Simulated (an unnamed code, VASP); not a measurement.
## Ti9Al44O84 (glassy 29TiO2-71Al2O3 (mol %)) in two plane-wave programs

Wanted: the spread between two codes on one cell, functional and k mesh. Of the first pair: The structure shown is the start of the unnamed-code relaxation below; VASP solves that cell, so the two are compared at the walk's first step.

Program: the unnamed code. Level of theory: plane waves, with VASP 6.6.1 beside it; PBE. Results are calculated unless marked as measured.

## (1) The starting structure

The cell holds 137 atoms: 9 Ti, 44 Al and 84 O. Cell: a = 11.558 Å, b = 11.371 Å, c = 11.268 Å, α = 88.0°, β = 89.4°, γ = 89.6°. As first built, before any earlier steps moved the atoms or strained the cell (in the runner's words): 137 atoms (9 Ti, 44 Al, 84 O) placed at random at 3.12 g/cm^3, melted at 4000 K for 10 ps at fixed volume with the Morse and Coulomb pair potential with partial charges (Pedone, Malavasi, Menziani, Cormack and Segre, J. Phys. Chem. B 110, 11780 (2006)). Quenched from 4000 K to 300 K at 1000 K/ps and fixed volume, held 10 ps at zero pressure.

## (2) the unnamed code: relaxation, PBE

The unnamed code runs on its default PAW (the set named soft_2) files.

The two programs are compared at the cell with which this relaxation starts, whose forces are those of its first step.

File input.yaml:

```yaml
crystal:
  lattice:
    - [11.55769, 0.04052, 0.05601]
    - [0.04052, 11.36904, 0.20005]
    - [0.05601, 0.20005, 11.2659]
  atoms:
    - { symbol: Ti, position: [0.36728, 0.73565, 0.83342] }
    - { symbol: Ti, position: [0.07146, 0.91486, 0.37785] }
    - { symbol: Ti, position: [0.39267, 0.20817, 0.40041] }
    - { symbol: Ti, position: [0.79741, 0.5792, 0.2057] }
    - { symbol: Ti, position: [0.028, 0.50611, 0.64068] }
    - { symbol: Ti, position: [0.00085, 0.81848, 0.87951] }
    - { symbol: Ti, position: [0.59251, 0.24541, 0.97803] }
    - { symbol: Ti, position: [0.42355, 0.79811, 0.37828] }
    - { symbol: Ti, position: [0.37335, 0.37564, 0.6639] }
    - { symbol: Al, position: [0.34417, 0.96853, 0.97411] }
    - { symbol: Al, position: [0.84711, 0.29268, 0.2943] }
    - { symbol: Al, position: [0.00606, 0.4653, 0.13046] }
    - { symbol: Al, position: [0.86326, 0.28256, 0.05641] }
    - { symbol: Al, position: [0.68843, 0.83307, 0.28085] }
    - { symbol: Al, position: [0.38937, 0.99009, 0.19585] }
    - { symbol: Al, position: [0.11311, 0.29574, 0.7611] }
    - { symbol: Al, position: [0.05922, 0.72347, 0.15852] }
    - { symbol: Al, position: [0.15682, 0.33514, 0.03072] }
    - { symbol: Al, position: [0.834, 0.71509, 0.68744] }
    - { symbol: Al, position: [0.59018, 0.89661, 0.73488] }
    - { symbol: Al, position: [0.36312, 0.26208, 0.14681] }
    - { symbol: Al, position: [0.2523, 0.52305, 0.19875] }
    - { symbol: Al, position: [0.83435, 0.9196, 0.51166] }
    - { symbol: Al, position: [0.76804, 0.06859, 0.67247] }
    - { symbol: Al, position: [0.13178, 0.7877, 0.65209] }
    - { symbol: Al, position: [0.69688, 0.10671, 0.162] }
    - { symbol: Al, position: [0.34434, 0.22414, 0.865] }
    - { symbol: Al, position: [0.39494, 0.46067, 0.95171] }
    - { symbol: Al, position: [0.95513, 0.13902, 0.43599] }
    - { symbol: Al, position: [0.53678, 0.6245, 0.20776] }
[... 101 atom lines left out ...]
    - { symbol: O, position: [0.00657, 0.32659, 0.0584] }
    - { symbol: O, position: [0.69409, 0.34083, 0.32956] }
    - { symbol: O, position: [0.72681, 0.82633, 0.43012] }
    - { symbol: O, position: [0.7254, 0.33951, 0.01523] }
    - { symbol: O, position: [0.7767, 0.55297, 0.36104] }
    - { symbol: O, position: [0.89491, 0.79757, 0.57999] }
kpoints:
  mp_grid: { grid: [1, 1, 1] }
hamiltonian:
  xc: pbe
scf:
  occupations: { method: fixed }
output:
  forces: true
  eigenvalues: true
  stress: true
relax:
  f_tol: 0.05
  max_steps: 70
```

Started as:

```
dft run input.yaml --threads 4 --pin off --max-ram 8192MiB --backend cpu --events-out ev --progress --plain --runs-dir out
```

Numbers of over 12 decimals in the logs are rounded to 6 here.

Log:

```text
Warning: output.stress: scf.convergence.dr2_threshold = 1e-7 eV (the SCF's general default) is looser than the 1.08e-8 eV advised for a printed stress (1e-10 eV for each atom of the cell: 137, of which 108 are counted). What an SCF threshold leaves in a stress goes as its square root, and in the free energy as the threshold itself, and one threshold admits the most on a small cell: [figures from the program's tests c [...]
Engine: dft, x86_64-unknown-linux-gnu
Pseudopotentials: kind: paw
Pseudopotential: Ti, paw, valence charge 12, recommended cutoff 420 eV (normal), Ti.paw
Pseudopotential: Al, paw, valence charge 3, recommended cutoff 420 eV (normal), Al.paw
Pseudopotential: O, paw, valence charge 6, recommended cutoff 420 eV (normal), O.paw
Functional definition: PBE
  parameter kappa = 0.804
  parameter beta = 0.066725
  exchange = pbe_x(kappa = kappa, mu = beta*pi^2/3)
  correlation = pbe_c(beta = beta)
Crystal: 137 atoms, lattice volume = 1479.822 Å³
Basis set: ecut = 420 eV, 28871 PW (Γ), exchange–correlation on 160×160×160 points (8 copies of the dense FFT grid, shifted against one another)
Bands: 509, of which v1, the nominal top of the filled ones, is band 372 counted from 1 (371 counted from 0)
Symmetry: 1 space group operations
Space group: P1 (ITA 1), of the structure as read, at distance tolerance 1.1e-4 Å
k-points: 1
Non-local potential: Ti, projectors of the file, l = 0: 3, l = 1: 2, l = 2: 3, l = 3: 1
Non-local potential: Al, projectors of the file, l = 0: 2, l = 1: 2, l = 2: 1
Non-local potential: O, projectors of the file, l = 0: 2, l = 1: 2, l = 2: 1
PAW form: soft (Blöchl's): semilocal exchange-correlation on the pseudo side does not see the compensation charge
PAW one-centre angular grid: Ti, 590 points (default); XC on 64 Gauss nodes
PAW one-centre angular grid: Al, 110 points (default); XC on 64 Gauss nodes
PAW one-centre angular grid: O, 110 points (default); XC on 64 Gauss nodes
Initial density: superposition of atomic densities (neutral atoms: chi_scale 0, normalization atom), corrected by the library's trained network
Initial wavefunctions: pseudopotential atomic-orbital guess
Functional: x = pbe(κ = 0.804, μ = 0.219515), c = pbe(β = 0.066725)
SCF iter   1: F=—  HF=-93989.405954 eV  |F-HF|=—  |Δ(HF+E_count)|=         —  Δρ=3.80e-3  dr2=3.16e-1  ethr=1.77e-3  ⟨swp⟩=5.0  Hψ=1795  notcnv=0  defer=134
preconditioner: auto → Resta (q_TF=auto, 2.433 Å⁻¹)  ε∞=4.2  [insulator: Δε(μ)=2.640 eV  Ē_g=14.095 eV  n_scr=360 (ndim 8)  ℏωp=25.0 eV  f_vac=0.058  ε∞_Penn≈4.2]
SCF iter   2: F=—  HF=-93989.359159 eV  |F-HF|=—  |Δ(HF+E_count)|=   4.68e-2  Δρ=2.08e-3  dr2=7.46e-2  ethr=4.25e-5  ⟨swp⟩=3.0  Hψ=956  notcnv=0  defer=135
SCF iter   3: F=—  HF=-93989.355541 eV  |F-HF|=—  |Δ(HF+E_count)|=   3.62e-3  Δρ=1.17e-3  dr2=3.35e-2  ethr=1.00e-5  ⟨swp⟩=2.0  Hψ=731  notcnv=0  defer=135
SCF iter   4: F=—  HF=-93989.350541 eV  |F-HF|=—  |Δ(HF+E_count)|=   5.00e-3  Δρ=6.73e-4  dr2=8.70e-3  ethr=4.51e-6  ⟨swp⟩=2.0  Hψ=879  notcnv=0  defer=135
SCF iter   5: F=—  HF=-93989.349281 eV  |F-HF|=—  |Δ(HF+E_count)|=   1.26e-3  Δρ=2.43e-4  dr2=8.91e-4  ethr=1.17e-6  ⟨swp⟩=2.0  Hψ=748  notcnv=0  defer=135
SCF iter   6: F=—  HF=-93989.349357 eV  |F-HF|=—  |Δ(HF+E_count)|=   7.60e-5  Δρ=1.41e-4  dr2=3.08e-4  ethr=1.20e-7  ⟨swp⟩=2.0  Hψ=746  notcnv=0  defer=135
SCF iter   7: F=-93989.349347 eV  HF=-93989.349361 eV  |F-HF|=1.41e-5  |Δ(HF+E_count)|=   3.94e-6  Δρ=5.38e-5  dr2=4.72e-5  ethr=8.40e-9  ⟨swp⟩=15.0  Hψ=3330  notcnv=0
SCF 1 converged in 7 iterations: F = -93989.349347 eV  dr2 = 4.72e-5
  greatest PAW one-centre occupation: 0.999 electrons in one spin orbital (limit 2), on the Ti atom at site 8 (counted from 0), in its partial waves of l = 0
relax step   1: F+E_penalty+E_count = -93989.34934687 eV  Δ(F+E_penalty+E_count) = +0.000e0 eV  max|allowed force component| = 8.990e-1 eV/Å  Δτ_max = 0.0000 Å  (7 SCF iters, dr2 threshold 6.25e-5 eV, accepted)
Initial density: handed on by an earlier stage of this run
[...]
- { symbol: Al, position: [0.753765, 0.990366, 0.932747] }
    - { symbol: Al, position: [0.149858, 0.105331, 0.153387] }
    - { symbol: Al, position: [0.364116, 0.061312, 0.690671] }
    - { symbol: Al, position: [0.537355, 0.013217, 0.492305] }
    - { symbol: Al, position: [0.645203, 0.740837, 0.528469] }
    - { symbol: Al, position: [0.986735, 0.096708, 0.904577] }
    - { symbol: Al, position: [0.594589, 0.366195, 0.236674] }
    - { symbol: Al, position: [0.546560, 0.838850, 0.010721] }
    - { symbol: Al, position: [0.672684, 0.492220, 0.452362] }
    - { symbol: Al, position: [0.336353, 0.741060, 0.116992] }
    - { symbol: Al, position: [0.201941, 0.578233, 0.486538] }
    - { symbol: Al, position: [0.124265, 0.367761, 0.365394] }
    - { symbol: Al, position: [0.850639, 0.288309, 0.755948] }
    - { symbol: Al, position: [0.587914, 0.569281, 0.710167] }
    - { symbol: Al, position: [0.061016, 0.021563, 0.652235] }
    - { symbol: Al, position: [0.408659, 0.463273, 0.416001] }
    - { symbol: Al, position: [0.167820, 0.548031, 0.881695] }
    - { symbol: Al, position: [0.212001, 0.167006, 0.536534] }
    - { symbol: Al, position: [0.793449, 0.730343, 1.014852] }
    - { symbol: Al, position: [0.698807, 0.237242, 0.470282] }
    - { symbol: Al, position: [0.635375, 0.323226, 0.705909] }
    - { symbol: Al, position: [0.373620, 0.694044, 0.597462] }
    - { symbol: Al, position: [0.702044, 0.485194, 0.922029] }
    - { symbol: O, position: [0.309226, 0.823314, 0.975321] }
    - { symbol: O, position: [0.402565, 0.214695, 0.713223] }
    - { symbol: O, position: [0.215118, 0.295737, 0.629637] }
    - { symbol: O, position: [0.898751, 0.00303946, 0.626099] }
    - { symbol: O, position: [0.345077, 0.387010, 0.834717] }
    - { symbol: O, position: [0.423654, 0.337747, 0.510363] }
    - { symbol: O, position: [0.392312, 0.146171, 0.248027] }
    - { symbol: O, position: [0.752538, 0.206815, 0.663020] }
    - { symbol: O, position: [0.919288, 0.964394, 0.394505] }
    - { symbol: O, position: [0.536867, 0.538104, 0.387889] }
    - { symbol: O, position: [0.292309, 0.717319, 0.455623] }
    - { symbol: O, position: [0.064415, 0.884767, 0.750306] }
    - { symbol: O, position: [0.788361, 0.746063, 0.176354] }
    - { symbol: O, position: [0.865387, 0.748216, 0.873040] }
    - { symbol: O, position: [0.550161, 0.441791, 0.948987] }
    - { symbol: O, position: [0.587331, 0.227340, 0.829243] }
    - { symbol: O, position: [0.099297, 0.887085, 0.525411] }
    - { symbol: O, position: [0.267071, 0.493542, 0.364687] }
    - { symbol: O, position: [0.331244, 0.849455, 0.233207] }
    - { symbol: O, position: [0.464052, 0.945789, 0.367035] }
    - { symbol: O, position: [0.421335, 0.240930, 0.00687457] }
    - { symbol: O, position: [0.830555, 0.193559, 0.177421] }
    - { symbol: O, position: [0.521978, 0.431358, 0.701143] }
    - { symbol: O, position: [0.049632, 0.842248, 0.045833] }
[...]
- { symbol: O, position: [0.317974, 0.595894, 0.904792] }
    - { symbol: O, position: [0.092562, 0.680347, 0.865398] }
    - { symbol: O, position: [-0.024177, 0.347291, 0.029605] }
    - { symbol: O, position: [0.706461, 0.346693, 0.341334] }
    - { symbol: O, position: [0.743713, 0.807439, 0.428693] }
    - { symbol: O, position: [0.728685, 0.349200, 0.010869] }
    - { symbol: O, position: [0.774477, 0.571096, 0.360802] }
    - { symbol: O, position: [0.895652, 0.776225, 0.612254] }
```

Elapsed: 7.7 min, on 4 threads of Intel Xeon Platinum 8259CL at 2.50GHz (Skylake/Cascade Lake), shared host; peak memory 2.5 GiB.

## (3) VASP: single point, PBE, start cell, pair 1

The same cell, functional and mesh now go to VASP, with its own data sets.

Lines of VASP's logs that name or quote its potential files are left out.

File INCAR:

```
SYSTEM = Ti9Al44O84
PREC = Accurate
ENCUT = 520
EDIFF = 1E-06
NELM = 120
ISMEAR = 0
SIGMA = 0.01
LREAL = Auto
ALGO = Normal
GGA = PE
NBANDS = 467
LASPH = .TRUE.
LORBIT = 11
LWAVE = .FALSE.
LCHARG = .FALSE.
ISIF = 2
GGA_COMPAT = .FALSE.
EFERMI = MIDGAP
```

File POSCAR:

```
Ti9Al44O84
1.0
   11.5576900000      0.0405200000      0.0560100000
    0.0405200000     11.3690400000      0.2000500000
    0.0560100000      0.2000500000     11.2659000000
Ti Al O
9 44 84
Direct
    0.3672802766      0.7356462365      0.8334232154
    0.0714560235      0.9148632107      0.3778463649
    0.3926682660      0.2081694987      0.4004085197
    0.7974093202      0.5791992266      0.2056975740
    0.0279993371      0.5061110341      0.6406842103
    0.0008456414      0.8184788666      0.8795139259
    0.5925125620      0.2454064660      0.9780328077
    0.4235511854      0.7981116858      0.3782755621
    0.3733526338      0.3756393120      0.6639009644
    0.3441686841      0.9685323323      0.9741137609
    0.8471118877      0.2926807767      0.2943042699
    0.0060599218      0.4653036179      0.1304624216
    0.8632599663      0.2825599743      0.0564111777
    0.6884259529      0.8330713671      0.2808462116
    0.3893695117      0.9900873769      0.1958498153
    0.1131097436      0.2957380992      0.7611022924
    0.0592165280      0.7234726008      0.1585184130
    0.1568219646      0.3351382641      0.0307185393
    0.8340006551      0.7150897400      0.6874403218
    0.5901792526      0.8966080968      0.7348793803
    0.3631225353      0.2620816881      0.1468086939
    0.2522972768      0.5230535179      0.1987530489
    0.8343518379      0.9195969597      0.5116593066
    0.7680389084      0.0685943399      0.6724682309
    0.1317788397      0.7877015519      0.6520863288
    0.6968782167      0.1067067746      0.1620040264
    0.3443394982      0.2241442238      0.8649973365
    0.3949429771      0.4606728605      0.9517057348
    0.9551257562      0.1390160449      0.4359876483
    0.5367818782      0.6245019116      0.2077599872
[... 101 atom lines left out ...]
    0.0065666767      0.3265932352      0.0583972185
    0.6940860174      0.3408333540      0.3295556085
    0.7268083866      0.8263322418      0.4301195375
    0.7254036327      0.3395062711      0.0152275373
    0.7767012058      0.5529667752      0.3610431445
    0.8949104137      0.7975705076      0.5799911314
```

File KPOINTS:

```
Automatic mesh
0
Gamma
1 1 1
0 0 0
```

PAW data sets: Ti_sv, Al and O (PBE family, release 64).

Started as:

```
export OMP_NUM_THREADS=3
mpirun -np 1 vasp_gam
```

Log:

```text
[banner, memory and clock lines left out]
running    1 mpi-ranks, on    1 nodes
[...]
Offloading initialized ...    1 GPUs detected
[...]
LDA part: xc-table for (Slater+PW92), standard interpolation
 POSCAR, INCAR and KPOINTS ok, starting setup
[...]
entering main loop
       N       E                     dE             d eps       ncg     rms          rms(c)
DAV:   1     0.917840310875E+04    0.91784E+04   -0.42657E+05   934   0.169E+03
DAV:   2     0.116155031313E+03   -0.90622E+04   -0.85424E+04  1086   0.460E+02
DAV:   3    -0.115457856469E+04   -0.12707E+04   -0.12508E+04  1073   0.186E+02
DAV:   4    -0.123404640551E+04   -0.79468E+02   -0.79155E+02  1316   0.469E+01
[...]
DAV:  18    -0.103997284557E+04   -0.46045E-05   -0.42767E-05  1292   0.174E-02    0.139E-02
DAV:  19    -0.103997284539E+04    0.17921E-06   -0.19566E-05  1204   0.108E-02    0.651E-03
DAV:  20    -0.103997284524E+04    0.14650E-06   -0.37839E-06   908   0.485E-03
   1 F= -.10399728E+04 E0= -.10399728E+04  d E =0.000000E+00
```

Hardware: 1 × NVIDIA H100 80GB HBM3 (shared with other runs) with 1 MPI rank × 3 threads of AMD EPYC 7R13 (Zen 3), shared host.

Parts of OUTCAR (step 3):

```text
  Total      111.4947977    117.2028259    117.8573540      0.7384058     -6.1165925     -0.1816709
  in kB      120.7134898    126.8934733    127.6021196      0.7994592     -6.6223290     -0.1966920
  external PRESSURE =     125.0696942 kB  Pullay stress =       0.0000000 kB

  FREE ENERGIE OF THE ION-ELECTRON SYSTEM (eV)
  ---------------------------------------------------
  free  energy   TOTEN  =     -1039.9728452426 eV

  energy  without entropy=    -1039.9728452426  energy(sigma->0) =    -1039.97284524

[... 3 further parts left out ...]
[key lines of the parts left out:]
E-fermi :   5.4404
```

The run ends at a pressure of 12.51 GPa, with forces up to 1.2 eV/Å.

(Continued in part 2 of 2.)

[Lines on the potential files, build, host, timing and source positions are cut from VASP's logs without a mark.]

[Logs are printed without paths, hosts, clocks, repeated set-up lines and the standing remarks that a program may print on its own settings, such as how far it seeks lower states.]

[Hosts, paths, dates, database ids (printed as entryN), source tags and the programs' standing remarks are cut or masked in the printed files.]

[VASP runs that did not converge can be left out without a line of their own.]
